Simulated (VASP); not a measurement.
# Driving VASP from ASE on Bismuth, part 3 of 3

Do ASE scripts that read Bismuth from different structure formats give one answer, and do several routes find one equilibrium volume? All runs use LDA. Left out of this account: 1 further run (fields: a reference on another mesh). The start is a cell from a database of measured crystal structures.

VASP 6.6.1; LDA; plane waves and PAW (Bi_d).

So far. Step 4 (Relaxing cell and atoms (LDA, through ASE)): It ends with a largest force of 0.006 eV/Å and a pressure of 0.00 GPa. Step 5 (Equation of state by an ASE loop (LDA)): The fitted volume lies +1.73 % from the relaxed one.

### 6. Relaxation driven by ASE (LDA)

Here ASE drives the relaxation and calls VASP for forces and stress at each step.

run.py

```python
import numpy as np
from ase.calculators.vasp import Vasp
from ase import Atoms
from ase.optimize import BFGS
from ase.filters import FrechetCellFilter

atoms = Atoms(['Bi', 'Bi'],
              cell=[[2.273, 1.31231716, 3.954], [-2.273, 1.31231716, 3.954], [0.0, -2.62463432, 3.954]],
              scaled_positions=[[0.23389, 0.23389, 0.23389], [0.76611, 0.76611, 0.76611]],
              pbc=True)

calc = Vasp(
    xc='lda',
    pp='LDA',
    prec='Accurate',
    encut=400,
    ediff=1e-06,
    nelm=100,
    ismear=-1,
    sigma=0.05,
    lreal=False,
    algo='Normal',
    nbands=21,
    lorbit=11,
    lwave=False,
    lcharg=False,
    kpar=2,
    isif=2,
    pp_version='64',
    setups={'Bi': '_d'},
    kpts=(10, 10, 10),
    gamma=True,
    txt='vasp.out',
)
atoms.calc = calc

BFGS(FrechetCellFilter(atoms)).run(fmax=0.02, steps=30)
print("cell (A, degrees):", np.round(atoms.cell.cellpar(), 4))
print("volume (A^3):", round(atoms.get_volume(), 4))
print("energy (eV):", round(atoms.get_potential_energy(), 6))
print("Fermi level (eV):", round(calc.get_fermi_level(), 4))
print("forces (eV/A):")
print(np.round(atoms.get_forces(), 4))
print("stress (GPa, Voigt, tension positive):", np.round(atoms.get_stress() * 160.21766, 3))
```

PAW data sets: Bi_d (LDA family, release 64).

The run is started by

```sh
$ export ASE_VASP_COMMAND="mpirun -np 2 vasp_std"
$ python run.py
```

What it wrote:

```text
Step     Time          Energy          fmax
BFGS:    0 --:--:--       -9.107484        0.407962
BFGS:    1 --:--:--       -9.113359        0.315930
BFGS:    2 --:--:--       -9.123400        0.191506
BFGS:    3 --:--:--       -9.124396        0.171560
BFGS:    4 --:--:--       -9.128841        0.067027
BFGS:    5 --:--:--       -9.128993        0.072546
BFGS:    6 --:--:--       -9.129368        0.069880
BFGS:    7 --:--:--       -9.129698        0.050016
BFGS:    8 --:--:--       -9.129928        0.022577
BFGS:    9 --:--:--       -9.129998        0.005932
cell (A, degrees): [ 4.6211  4.6211  4.6211 58.2576 58.2576 58.2576]
volume (A^3): 66.9944
energy (eV): -9.129085
Fermi level (eV): 6.6296
forces (eV/A):
[[ 0.      0.     -0.0061]
 [ 0.     -0.      0.0061]]
stress (GPa, Voigt, tension positive): [ 0.021  0.021  0.013 -0.    -0.    -0.   ]
```

Elapsed: 5.8 min, on 2 MPI ranks of Intel Xeon Platinum 8259CL at 2.50GHz (Skylake/Cascade Lake), shared host; peak memory 0.39 GiB; 10 min of CPU time.

ASE turned this into the INCAR:

```
ENCUT = 400.000000
SIGMA = 0.050000
EDIFF = 1.00e-06
ALGO = Normal
PREC = Accurate
ISIF = 2
ISMEAR = -1
KPAR = 2
LORBIT = 11
NBANDS = 21
NELM = 100
LCHARG = .FALSE.
LWAVE = .FALSE.
LREAL = .FALSE.
```

The KPOINTS that ASE wrote:

```
KPOINTS created by Atomic Simulation Environment
0
Gamma
10 10 10
0 0 0
```

vasp.out (the last of its runs):

```text
[... set-up lines as in an earlier step ...]
 entering main loop
       N       E                     dE             d eps       ncg     rms          rms(c)
DAV:   1     0.282580431664E+03    0.28258E+03   -0.14386E+04  4909   0.147E+03
DAV:   2     0.140584631736E+02   -0.26852E+03   -0.26311E+03  4952   0.408E+02
DAV:   3    -0.838754486005E+01   -0.22446E+02   -0.22197E+02  5845   0.139E+02
DAV:   4    -0.912330851643E+01   -0.73576E+00   -0.73541E+00  5897   0.280E+01
DAV:   5    -0.915156269676E+01   -0.28254E-01   -0.28254E-01  6817   0.477E+00    0.106E+00
DAV:   6    -0.913673265975E+01    0.14830E-01   -0.18106E-02  6421   0.153E+00    0.608E-01
DAV:   7    -0.913006851560E+01    0.66641E-02   -0.11466E-02  6079   0.122E+00    0.104E-01
DAV:   8    -0.912999204133E+01    0.76474E-04   -0.11325E-03  5558   0.403E-01    0.190E-02
DAV:   9    -0.912999886266E+01   -0.68213E-05   -0.49165E-05  7355   0.547E-02    0.797E-03
DAV:  10    -0.912999847417E+01    0.38849E-06   -0.30973E-06  4764   0.183E-02
   1 F= -.91299985E+01 E0= -.91290846E+01  d E =-.182767E-02
```

OUTCAR, selected parts (step 6):

```text
   ENCUT  =  400.0 eV  29.40 Ry    5.42 a.u.   7.54  7.54  7.54*2*pi/ulx,y,z

   NELECT =      30.0000    total number of electrons

 E-fermi :   6.6296

 k-point     1 :       0.0000    0.0000    0.0000
  band No.  band energies     occupation
    ...
     11      -6.7229      2.00000
     12      -0.6574      2.00000
     13       5.1246      2.00000
     14       5.3258      2.00000
     15       5.3258      2.00000
     16       9.4538      0.00000
     17       9.7450      0.00000
     18       9.7450      0.00000
     19      12.2074      0.00000
     20      12.3341      0.00000
    ...

  Total       -0.0088362     -0.0088362     -0.0054965      0.0000000     -0.0000000      0.0000000
  in kB       -0.2113193     -0.2113193     -0.1314485      0.0000000     -0.0000000      0.0000000
  external PRESSURE =      -0.1846957 kB  Pullay stress =       0.0000000 kB

 POSITION                                       TOTAL-FORCE (eV/Angst)
 -----------------------------------------------------------------------------------
      0.00000      0.00000      2.72258         0.000000      0.000000     -0.006137
      0.00000      0.00000      8.74359         0.000000     -0.000000      0.006137
 -----------------------------------------------------------------------------------
    total drift:                                0.000000      0.000000      0.000000

  FREE ENERGIE OF THE ION-ELECTRON SYSTEM (eV)
  ---------------------------------------------------
  free  energy   TOTEN  =        -9.1299984742 eV

  energy  without entropy=       -9.1281708020  energy(sigma->0) =       -9.12908464

[... 2 parts as in an earlier step ...]

[... 14 further parts left out ...]
```

Numbers from this step:

```yaml
optimizer_steps: 9
volume_after_bfgs: 33.50 Å³/atom
```

### 7. The runs together

```
                                                run  atoms      mesh  energy (eV/atom)  pressure (GPa)
      ASE, structure read from an extended xyz file      2  10×10×10          -4.55330          -1.817
ASE, structure read from a CIF with its space group      6     5×5×2          -4.56833          -1.919
```

### 8. Total energy, forces and stress (LDA, through ASE), changed input

A single point gives energy, forces and stress at these settings. Some settings are moved from the usual, to see what they do.

Edit run.py of step 6 so:

```diff
@@ -3,4 +3,3 @@
 from ase import Atoms
-from ase.optimize import BFGS
-from ase.filters import FrechetCellFilter
+from ase.dft.bandgap import bandgap
 
@@ -15,3 +14,3 @@
     prec='Accurate',
-    encut=400,
+    encut=450,
     ediff=1e-06,
@@ -30,3 +29,3 @@
     setups={'Bi': '_d'},
-    kpts=(10, 10, 10),
+    kpts=(2, 2, 2),
     gamma=True,
@@ -36,5 +35,2 @@
 
-BFGS(FrechetCellFilter(atoms)).run(fmax=0.02, steps=30)
-print("cell (A, degrees):", np.round(atoms.cell.cellpar(), 4))
-print("volume (A^3):", round(atoms.get_volume(), 4))
 print("energy (eV):", round(atoms.get_potential_energy(), 6))
@@ -44 +40,3 @@
 print("stress (GPa, Voigt, tension positive):", np.round(atoms.get_stress() * 160.21766, 3))
+gap, p1, p2 = bandgap(calc, direct=False)
+print("gap on the mesh (eV):", round(gap, 4))
```

What it wrote:

```text
energy (eV): -7.398319
Fermi level (eV): 5.8084
forces (eV/A):
[[ 0.      0.     -2.6228]
 [ 0.      0.      2.6228]]
stress (GPa, Voigt, tension positive): [-3.873 -3.873 -4.137  0.    -0.    -0.   ]
gap on the mesh (eV): 0.0649
```

Run time: 5.4 s. Hardware: 2 MPI ranks; peak memory 0.3 GiB; 7.5 s of CPU time.

ASE turned this into the INCAR:

```
ENCUT = 450.000000
SIGMA = 0.050000
EDIFF = 1.00e-06
ALGO = Normal
PREC = Accurate
ISIF = 2
ISMEAR = -1
KPAR = 2
LORBIT = 11
NBANDS = 21
NELM = 100
LCHARG = .FALSE.
LWAVE = .FALSE.
LREAL = .FALSE.
```

The KPOINTS that ASE wrote:

```
KPOINTS created by Atomic Simulation Environment
0
Gamma
2 2 2
0 0 0
```

vasp.out:

```text
[... set-up lines as in an earlier step ...]
 entering main loop
       N       E                     dE             d eps       ncg     rms          rms(c)
DAV:   1     0.276075996276E+03    0.27608E+03   -0.15287E+04   168   0.152E+03
DAV:   2     0.145638963053E+02   -0.26151E+03   -0.25629E+03   178   0.394E+02
DAV:   3    -0.679227869900E+01   -0.21356E+02   -0.20965E+02   203   0.134E+02
DAV:   4    -0.751310371814E+01   -0.72083E+00   -0.72048E+00   222   0.283E+01
DAV:   5    -0.753307385810E+01   -0.19970E-01   -0.19970E-01   222   0.423E+00    0.144E+00
DAV:   6    -0.744952956237E+01    0.83544E-01   -0.90245E-02   235   0.189E+00    0.880E-01
DAV:   7    -0.742408745778E+01    0.25442E-01   -0.57461E-02   212   0.148E+00    0.302E-01
DAV:   8    -0.742319493297E+01    0.89252E-03   -0.69308E-03   203   0.532E-01    0.673E-02
DAV:   9    -0.742323827408E+01   -0.43341E-04   -0.63686E-04   224   0.179E-01    0.302E-02
DAV:  10    -0.742321705096E+01    0.21223E-04   -0.89665E-05   238   0.781E-02    0.688E-03
DAV:  11    -0.742321786031E+01   -0.80935E-06   -0.10808E-05   224   0.281E-02    0.335E-03
DAV:  12    -0.742321767647E+01    0.18384E-06   -0.88454E-07   139   0.110E-02
   1 F= -.74232177E+01 E0= -.73983189E+01  d E =-.497975E-01
```

OUTCAR, selected parts (step 8):

```text
   k-points           NKPTS =      4   k-points in BZ     NKDIM =      4   number of bands    NBANDS=     21

   ENCUT  =  450.0 eV  33.07 Ry    5.75 a.u.   8.21  8.21  8.21*2*pi/ulx,y,z

   NELECT =      30.0000    total number of electrons

 E-fermi :   5.8084

 k-point     1 :       0.0000    0.0000    0.0000
  band No.  band energies     occupation
    ...
     11      -6.9288      2.00000
     12      -1.3794      2.00000
     13       4.5537      2.00000
     14       4.9308      2.00000
     15       4.9308      2.00000
     16       8.6469      0.00000
     17       9.0572      0.00000
     18       9.0572      0.00000
     19      11.5651      0.00000
     20      11.8487      0.00000
    ...

  Total        1.7105891      1.7105891      1.8273120      0.0000000      0.0000000      0.0000000
  in kB       38.7284504     38.7284502     41.3711070      0.0000000      0.0000000      0.0000000
  external PRESSURE =      39.6093359 kB  Pullay stress =       0.0000000 kB

 POSITION                                       TOTAL-FORCE (eV/Angst)
 -----------------------------------------------------------------------------------
      0.00000      0.00000      2.77440         0.000000      0.000000     -2.622801
      0.00000      0.00000      9.08760         0.000000      0.000000      2.622801
 -----------------------------------------------------------------------------------
    total drift:                                0.000000     -0.000000      0.000000

  FREE ENERGIE OF THE ION-ELECTRON SYSTEM (eV)
  ---------------------------------------------------
  free  energy   TOTEN  =        -7.4232176765 eV

  energy  without entropy=       -7.3734201881  energy(sigma->0) =       -7.39831893

[... 2 parts as in an earlier step ...]

[... 11 further parts left out ...]
```

The run converged; its settings lie outside those of the reference runs, so its numbers are set aside.

Settings moved from the usual: k-mesh = 2×2×2 and ENCUT = 450.

### 9. What came out

```json
{"energy, ASE, structure read from an extended xyz file": "-4.55330 eV/atom", "energy, ASE, structure read from a CIF with its space group": "-4.56833 eV/atom", "volume from VASP's own relaxation": "33.57 Å³/atom", "volume from the fit of the ASE volume loop": "34.15 Å³/atom", "volume from BFGS in ASE": "33.50 Å³/atom"}
```

In words: With the structure read from a CIF with its space group, ASE's run differs from the first script by -15.0 meV an atom, on the larger cell and its own mesh. The routes to the equilibrium volume agree within 1.96 %. VASP's relaxation keeps the plane waves of its start, while ASE starts VASP afresh at each cell, and a loop at fixed shape can't relax anything but the volume.

[Lines on the potential files, build, host, timing and source positions are cut from VASP's logs without a mark.]

[Logs are printed without paths, hosts, clocks, repeated set-up lines and the standing remarks that a program may print on its own settings, such as how far it seeks lower states.]

[Hosts, paths, dates, database ids (printed as entryN), source tags and the programs' standing remarks are cut or masked in the printed files.]

[A measured line is paired with the nearest computed mode of its activity, which favours agreement.]

[In band tables of VASP the shares of atoms and orbitals are scaled to a sum of 1 inside the atoms' spheres.]
